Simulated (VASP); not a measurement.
# HfRu (Pm-3m) in VASP: notebook, part 2 of 2

VASP 6.6.1. Earlier steps stand in the parts before.

## (3) Single point, r2SCAN

This run uses another cell than the first one, of 16.17 Å³/atom.

POSCAR

```
HfRu
1.0
    3.1862036300      0.0000000000      0.0000000000
    0.0000000000      3.1862036300      0.0000000000
    0.0000000000      0.0000000000      3.1862036300
Hf Ru
1 1
Direct
    0.0000000000      0.0000000000      0.0000000000
    0.5000000000      0.5000000000      0.5000000000
```

INCAR.step1

```
SYSTEM = HfRu
PREC = Accurate ; ENCUT = 520
ISMEAR = -1 ; SIGMA = 0.1
LREAL = .False. ; LASPH = .True.
NELM = 80 ; NBANDS = 19
GGA = PE ; ALGO = Normal
EDIFF = 1E-4 ; LWAVE = .True.
LCHARG = .False.
```

INCAR.step2

```
SYSTEM = HfRu
PREC = Accurate ; ENCUT = 520
EDIFF = 1E-6 ; ISMEAR = -1
SIGMA = 0.1 ; LREAL = .False.
LASPH = .True. ; NELM = 80
ALGO = Normal ; ISIF = 2
LWAVE = .False. ; LCHARG = .False.
METAGGA = R2SCAN ; LMIXTAU = .True.
NBANDS = 19 ; ISTART = 1
```

KPOINTS

```
regular mesh
0
Gamma
  10 10 10
  0 0 0
```

Potentials or basis: VASP PAW PBE potentials, release 64 (Hf_pv, Ru_pv).

The run is started by

```
$ cat potpaw_PBE.64/Hf_pv/POTCAR potpaw_PBE.64/Ru_pv/POTCAR > POTCAR
$ cp INCAR.step1 INCAR
$ mpirun -np 1 vasp_std > vasp.out
$ cp INCAR.step2 INCAR
$ mpirun -np 1 vasp_std > vasp.out
```

OUTCAR:

```text
SYSTEM = HfRu
   PREC = Accurate
   ENCUT = 520
   EDIFF = 1E-6
   ISMEAR = -1
   LREAL = .False.
   LASPH = .True.
   NELM = 80
   ISIF = 2
   METAGGA = R2SCAN
   ISTART = 1

 ion  position               nearest neighbor table
   1  0.000  0.000  0.000-   2 2.76   2 2.76   2 2.76   2 2.76   2 2.76   2 2.76   2 2.76   2 2.76

   2  0.500  0.500  0.500-   1 2.76   1 2.76   1 2.76   1 2.76   1 2.76   1 2.76   1 2.76   1 2.76

  LATTYP: Found a simple cubic cell.
 ALAT       =     3.1862036300

  Lattice vectors:

 A1 = (   3.1862036300,   0.0000000000,   0.0000000000)
 A2 = (   0.0000000000,   3.1862036300,   0.0000000000)
 A3 = (   0.0000000000,   0.0000000000,   3.1862036300)

Analysis of symmetry for initial positions (statically):
=====================================================================
 Subroutine PRICEL returns:
 Original cell was already a primitive cell.

 Routine SETGRP: Setting up the symmetry group for a
 simple cubic supercell.

 Subroutine GETGRP returns: Found 48 space group operations
 (whereof 48 operations were pure point group operations)
 out of a pool of 48 trial point group operations.

The static configuration has the point symmetry O_h .

Analysis of symmetry for dynamics (positions and initial velocities):
=====================================================================
 Subroutine PRICEL returns:
 Original cell was already a primitive cell.

 Routine SETGRP: Setting up the symmetry group for a
 simple cubic supercell.

 Subroutine GETGRP returns: Found 48 space group operations
 (whereof 48 operations were pure point group operations)
 out of a pool of 48 trial point group operations.

The dynamic configuration has the point symmetry O_h .

 Subroutine INISYM returns: Found 48 space group operations
 (whereof 48 operations are pure point group operations),
 and found     1 'primitive' translations

----------------------------------------------------------------------------------------

                                     Primitive cell

  volume of cell :      32.3460

  direct lattice vectors                    reciprocal lattice vectors
     3.186203630  0.000000000  0.000000000     0.313853136  0.000000000  0.000000000
     0.000000000  3.186203630  0.000000000     0.000000000  0.313853136  0.000000000
     0.000000000  0.000000000  3.186203630     0.000000000  0.000000000  0.313853136

  length of vectors
     3.186203630  3.186203630  3.186203630     0.313853136  0.313853136  0.313853136

  position of ions in fractional coordinates (direct lattice)
     0.000000000  0.000000000  0.000000000
     0.500000000  0.500000000  0.500000000

  ion indices of the primitive-cell ions
   primitive index   ion index
                 1           1
                 2           2

----------------------------------------------------------------------------------------

 KPOINTS: regular mesh

Automatic generation of k-mesh.
 Grid dimensions read from file:
 generate k-points for:   10   10   10

 Generating k-lattice:

  Cartesian coordinates                     Fractional coordinates (reciprocal lattice)
     0.031385314  0.000000000  0.000000000     0.100000000  0.000000000  0.000000000
     0.000000000  0.031385314  0.000000000     0.000000000  0.100000000  0.000000000
     0.000000000  0.000000000  0.031385314     0.000000000  0.000000000  0.100000000

  Length of vectors
     0.031385314  0.031385314  0.031385314

  Shift w.r.t. Gamma in fractional coordinates (k-lattice)
     0.000000000  0.000000000  0.000000000

 Subroutine IBZKPT returns following result:
 ===========================================

 Found     56 irreducible k-points:

 Following reciprocal coordinates:
            Coordinates               Weight
  0.000000  0.000000  0.000000      1.000000
  0.100000  0.000000  0.000000      6.000000
  0.200000  0.000000  0.000000      6.000000
  0.300000  0.000000  0.000000      6.000000
  0.400000  0.000000  0.000000      6.000000
  0.500000  0.000000  0.000000      3.000000
[... 16 lines left out ...]
  0.200000  0.100000  0.100000     24.000000
  0.300000  0.100000  0.100000     24.000000
 [... further k-points ...]
   k-points           NKPTS =     56   k-points in BZ     NKDIM =     56   number of bands    NBANDS=     19
   number of dos      NEDOS =    301   number of ions     NIONS =      2
   total plane-waves  NPLWV =  13824
   dimension x,y,z NGX =    24 NGY =   24 NGZ =   24
   dimension x,y,z NGXF=    48 NGYF=   48 NGZF=   48
   ions per type =               1   1
   NGX,Y,Z   is equivalent  to a cutoff of  12.52, 12.52, 12.52 a.u.
   NGXF,Y,Z  is equivalent  to a cutoff of  25.04, 25.04, 25.04 a.u.
 SYSTEM =  HfRu
   PREC   = accura    normal or accurate (medium, high low for compatibility)
   ISTART =      1    job   : 0-new  1-cont  2-samecut
   ICHARG =      0    charge: 1-file 2-atom 10-const
   ISPIN  =      1    spin polarized calculation?
   LNONCOLLINEAR =      F non collinear calculations
   LSORBIT =      F    spin-orbit coupling
   LASPH  =      T    aspherical Exc in radial PAW
   ENCUT  =  520.0 eV  38.22 Ry    6.18 a.u.   5.92  5.92  5.92*2*pi/ulx,y,z
   NELM   =     80;   NELMIN=  2; NELMDL=  0     # of ELM steps
   EDIFF  = 0.1E-05   stopping-criterion for ELM
   LREAL  =      F    real-space projection
   EDIFFG = 0.1E-04   stopping-criterion for IOM
   NSW    =      0    number of steps for IOM
   IBRION =     -1    ionic relax: 0-MD 1-quasi-New 2-CG
   NFREE  =      0    steps in history (QN), initial steepest desc. (CG)
   ISIF   =      2    stress and relaxation
   ISYM   =      2    0-nonsym 1-usesym 2-fastsym
   POTIM  = 0.5000    time-step for ionic-motion
   TEBEG  =    0.0;   TEEND  =   0.0 temperature during run
   PSTRESS=    0.0 pullay stress
   NELECT =      24.0000    total number of electrons
   NUPDOWN=      -1.0000    fix difference up-down
   EMIN   =  10.00;   EMAX   =-10.00  energy-range for DOS
   EFERMI =   0.00;   METHOD = LEGACY
   ISMEAR =    -1;   SIGMA  =   0.10  broadening in eV -4-tet -1-fermi 0-gaus
   EFERMI_NEDOS =   21; number of points for ismear=-14 and -15
   IALGO  =     38    algorithm
   IMIX   =      4    mixing-type and parameters
     AMIX     =   0.40;   BMIX     =  1.00
     AMIX_MAG =   1.60;   BMIX_MAG =  1.00
  volume/ion in A,a.u.               =      16.17       109.14
  Fermi-wavevector in a.u.,A,eV,Ry     =   1.482080  2.800726 29.886038  2.196562
  Thomas-Fermi vector in A             =   2.595911
   LORBIT       =      0    0 simple, 1 ext, 2 COOP (PROOUT), +10 PAW based schemes
   METAGGA = R2SCAN    functional components
   LHFCALC =     F    Hartree Fock is set to
   AEXX    =    0.0000 exact exchange contribution
   IVDW    =     0    specifies the selected vdW correction
   LEPSILON=     F    determine dielectric tensor
   LRPA    =     F    only Hartree local field effects (RPA)
 non-spin polarized calculation
  energy-cutoff  :      520.00
  volume of cell :       32.35
 maximum number of plane-waves:       912
 NGX is ok and might be reduce to    24
   NGX = 11   NGY = 11   NGZ = 11

 number of electron      23.9999995 magnetization

 Free energy of the ion-electron system (eV)
  ---------------------------------------------------
  ext. energy  EPLUGINS =         0.00000000
  ---------------------------------------------------
  free energy    TOTEN  =       -72.35942276 eV

  energy without entropy =      -72.34649241  energy(sigma->0) =      -72.35295758

 E-fermi :   9.0538     XC(G=0): -14.0551

 val. band max:        9.0143852600   @ k =   0.5000   0.1000   0.1000
 cond. band min:       9.1575116309   @ k =   0.5000   0.5000   0.0000
 fundamental gap:      0.1431263708
 Fermi energy:         9.0538411889

 k-point     1 :       0.0000    0.0000    0.0000
  band No.  band energies     occupation
      1     -35.0813      2.00000
      2     -35.0813      2.00000
      3     -35.0813      2.00000
      4     -22.5449      2.00000
      5     -22.5449      2.00000
      6     -22.5449      2.00000
[... 11 lines left out ...]
     18      18.1223      0.00000
     19      18.1223      0.00000
[... 485 lines left out ...]
 k-point    24 :       0.3000    0.1000    0.1000
  band No.  band energies     occupation
      1     -35.1505      2.00000
      2     -35.0809      2.00000
      3     -35.0807      2.00000
      4     -22.8500      2.00000
      5     -22.5769      2.00000
      6     -22.5752      2.00000
[... 11 lines left out ...]
     18      16.6008      0.00000
     19      18.2269      0.00000

 [... further k-points ...]

------------------------ aborting loop because EDIFF is reached ----------------------------------------

  FORCE on cell =-STRESS in cart. coord.  units (eV):
  Direction    XX          YY          ZZ          XY          YZ          ZX
  --------------------------------------------------------------------------------------
  -------------------------------------------------------------------------------------
  Total        1.6410853      1.6410853      1.6410853     -0.0000000     -0.0000000     -0.0000000
  in kB       81.2870118     81.2870118     81.2870118     -0.0000000     -0.0000000     -0.0000000
  external PRESSURE =      81.2870118 kB  Pullay stress =       0.0000000 kB

 VOLUME and BASIS-vectors are now :
 -----------------------------------------------------------------------------
  energy-cutoff  :      520.00
  volume of cell :       32.35
      direct lattice vectors                 reciprocal lattice vectors
     3.186203630  0.000000000  0.000000000     0.313853136  0.000000000  0.000000000
     0.000000000  3.186203630  0.000000000     0.000000000  0.313853136  0.000000000
     0.000000000  0.000000000  3.186203630     0.000000000  0.000000000  0.313853136

 POSITION                                       TOTAL-FORCE (eV/Angst)
 -----------------------------------------------------------------------------------
      0.00000      0.00000      0.00000         0.000000      0.000000      0.000000
      1.59310      1.59310      1.59310         0.000000      0.000000      0.000000
 -----------------------------------------------------------------------------------
    total drift:                                0.000000      0.000000     -0.000000

  FREE ENERGIE OF THE ION-ELECTRON SYSTEM (eV)
  ---------------------------------------------------
  free  energy   TOTEN  =       -72.3594227555 eV

  energy  without entropy=      -72.3464924122  energy(sigma->0) =      -72.35295758
```

Run time: 2.5 min. Hardware: 1 thread of Intel Xeon 8259CL, shared host; peak memory 0.17 GiB.

Results:

| Quantity | Value |
| --- | --- |
| Free energy | -72.3594 eV |
| Pressure | 8.1 GPa |
| Band gap on the k mesh | zero (bands 12 and 13 overlap by 1.93 eV) |

Caveat: the cell stands under pressure; the PAW data sets were made with another functional, which shifts forces and pressure a little; spin-orbit coupling is left out, which moves the levels of the heavy elements.

## (4) Single point, r2SCAN

This run uses another cell than the first one, of 16.51 Å³/atom.

POSCAR

```
HfRu
1.0
    3.2081781400      0.0000000000      0.0000000000
    0.0000000000      3.2081781400      0.0000000000
    0.0000000000      0.0000000000      3.2081781400
Hf Ru
1 1
Direct
    0.0000000000      0.0000000000      0.0000000000
    0.5000000000      0.5000000000      0.5000000000
```

INCAR.step1

```
SYSTEM = HfRu
  PREC = Accurate
  ENCUT = 520
  ISMEAR = -1
  SIGMA = 0.1
  LREAL = .False.
  LASPH = .True.
  NELM = 60
  NBANDS = 19
  GGA = PE
  ALGO = Normal
  EDIFF = 1E-4
  LWAVE = .True.
  LCHARG = .False.
```

INCAR.step2

```
SYSTEM = HfRu
  PREC = Accurate
  ENCUT = 520
  EDIFF = 1E-6
  ISMEAR = -1
  SIGMA = 0.1
  LREAL = .False.
  LASPH = .True.
  NELM = 60
  ALGO = Normal
  ISIF = 2
  LWAVE = .False.
  LCHARG = .False.
  METAGGA = R2SCAN
  LMIXTAU = .True.
  NBANDS = 19
  ISTART = 1
```

KPOINTS is that of step 3.

The run is started by

```
$ cat potpaw_PBE.64/Hf_pv/POTCAR potpaw_PBE.64/Ru_pv/POTCAR > POTCAR
$ cp INCAR.step1 INCAR
$ mpirun -np 1 vasp_std > vasp.out
$ cp INCAR.step2 INCAR
$ mpirun -np 1 vasp_std > vasp.out
```

It took 2.5 min on 1 thread of Intel Xeon 8259CL, shared host; peak memory 0.17 GiB.

Results (log left out):

```yaml
Free_energy: -72.3836 eV
Pressure: 3.3 GPa
Band_gap_on_the_k_mesh: zero (bands 12 and 13 overlap by 1.82 eV)
```

Levels at points of the mesh, in eV from the Fermi level:
| k point | band 9 | band 10 | band 11 | band 12 | band 13 | band 14 | band 15 | band 16 |
| --- | --- | --- | --- | --- | --- | --- | --- | --- |
| (0.00, 0.00, 0.00) | -5.34 | -1.89 | -1.89 | -1.89 | 2.32 | 2.32 | 6.01 | 6.01 |
| (0.50, 0.00, 0.00) | -3.54 | -2.10 | -2.10 | -1.16 | -0.96 | 1.28 | 1.58 | 1.58 |
| (0.50, 0.50, 0.00) | -3.52 | -3.52 | 0.09 | 0.86 | 1.10 | 1.10 | 3.03 | 5.95 |
| (0.50, 0.50, 0.50) | -3.39 | -2.01 | -2.01 | -2.01 | 0.17 | 0.17 | 6.71 | 6.71 |

Caveat: the cell stands under pressure; the PAW data sets were made with another functional, which shifts forces and pressure a little; spin-orbit coupling is left out, which moves the levels of the heavy elements.

## (5) The runs side by side

```tsv
cell	gap on the mesh (eV)	pressure (GPa)
a = 3.164 Å, 2 atoms	none	13.5
a = 3.186 Å, 2 atoms	none	8.1
a = 3.208 Å, 2 atoms	none	3.3
```

Alike in all rows: task single point; level r2SCAN; potentials or basis VASP PAW PBE potentials, release 64 (Hf_pv, Ru_pv); no spin polarisation; k mesh 10 × 10 × 10; cutoff (eV) 520; smearing fermi-dirac 0.1 eV.

Caveats: the cell stands under pressure; the PAW data sets were made with another functional, which shifts forces and pressure a little; spin-orbit coupling is left out, which moves the levels of the heavy elements.

Total energies depend on the potentials used, so only differences within one code and one set of settings carry meaning.
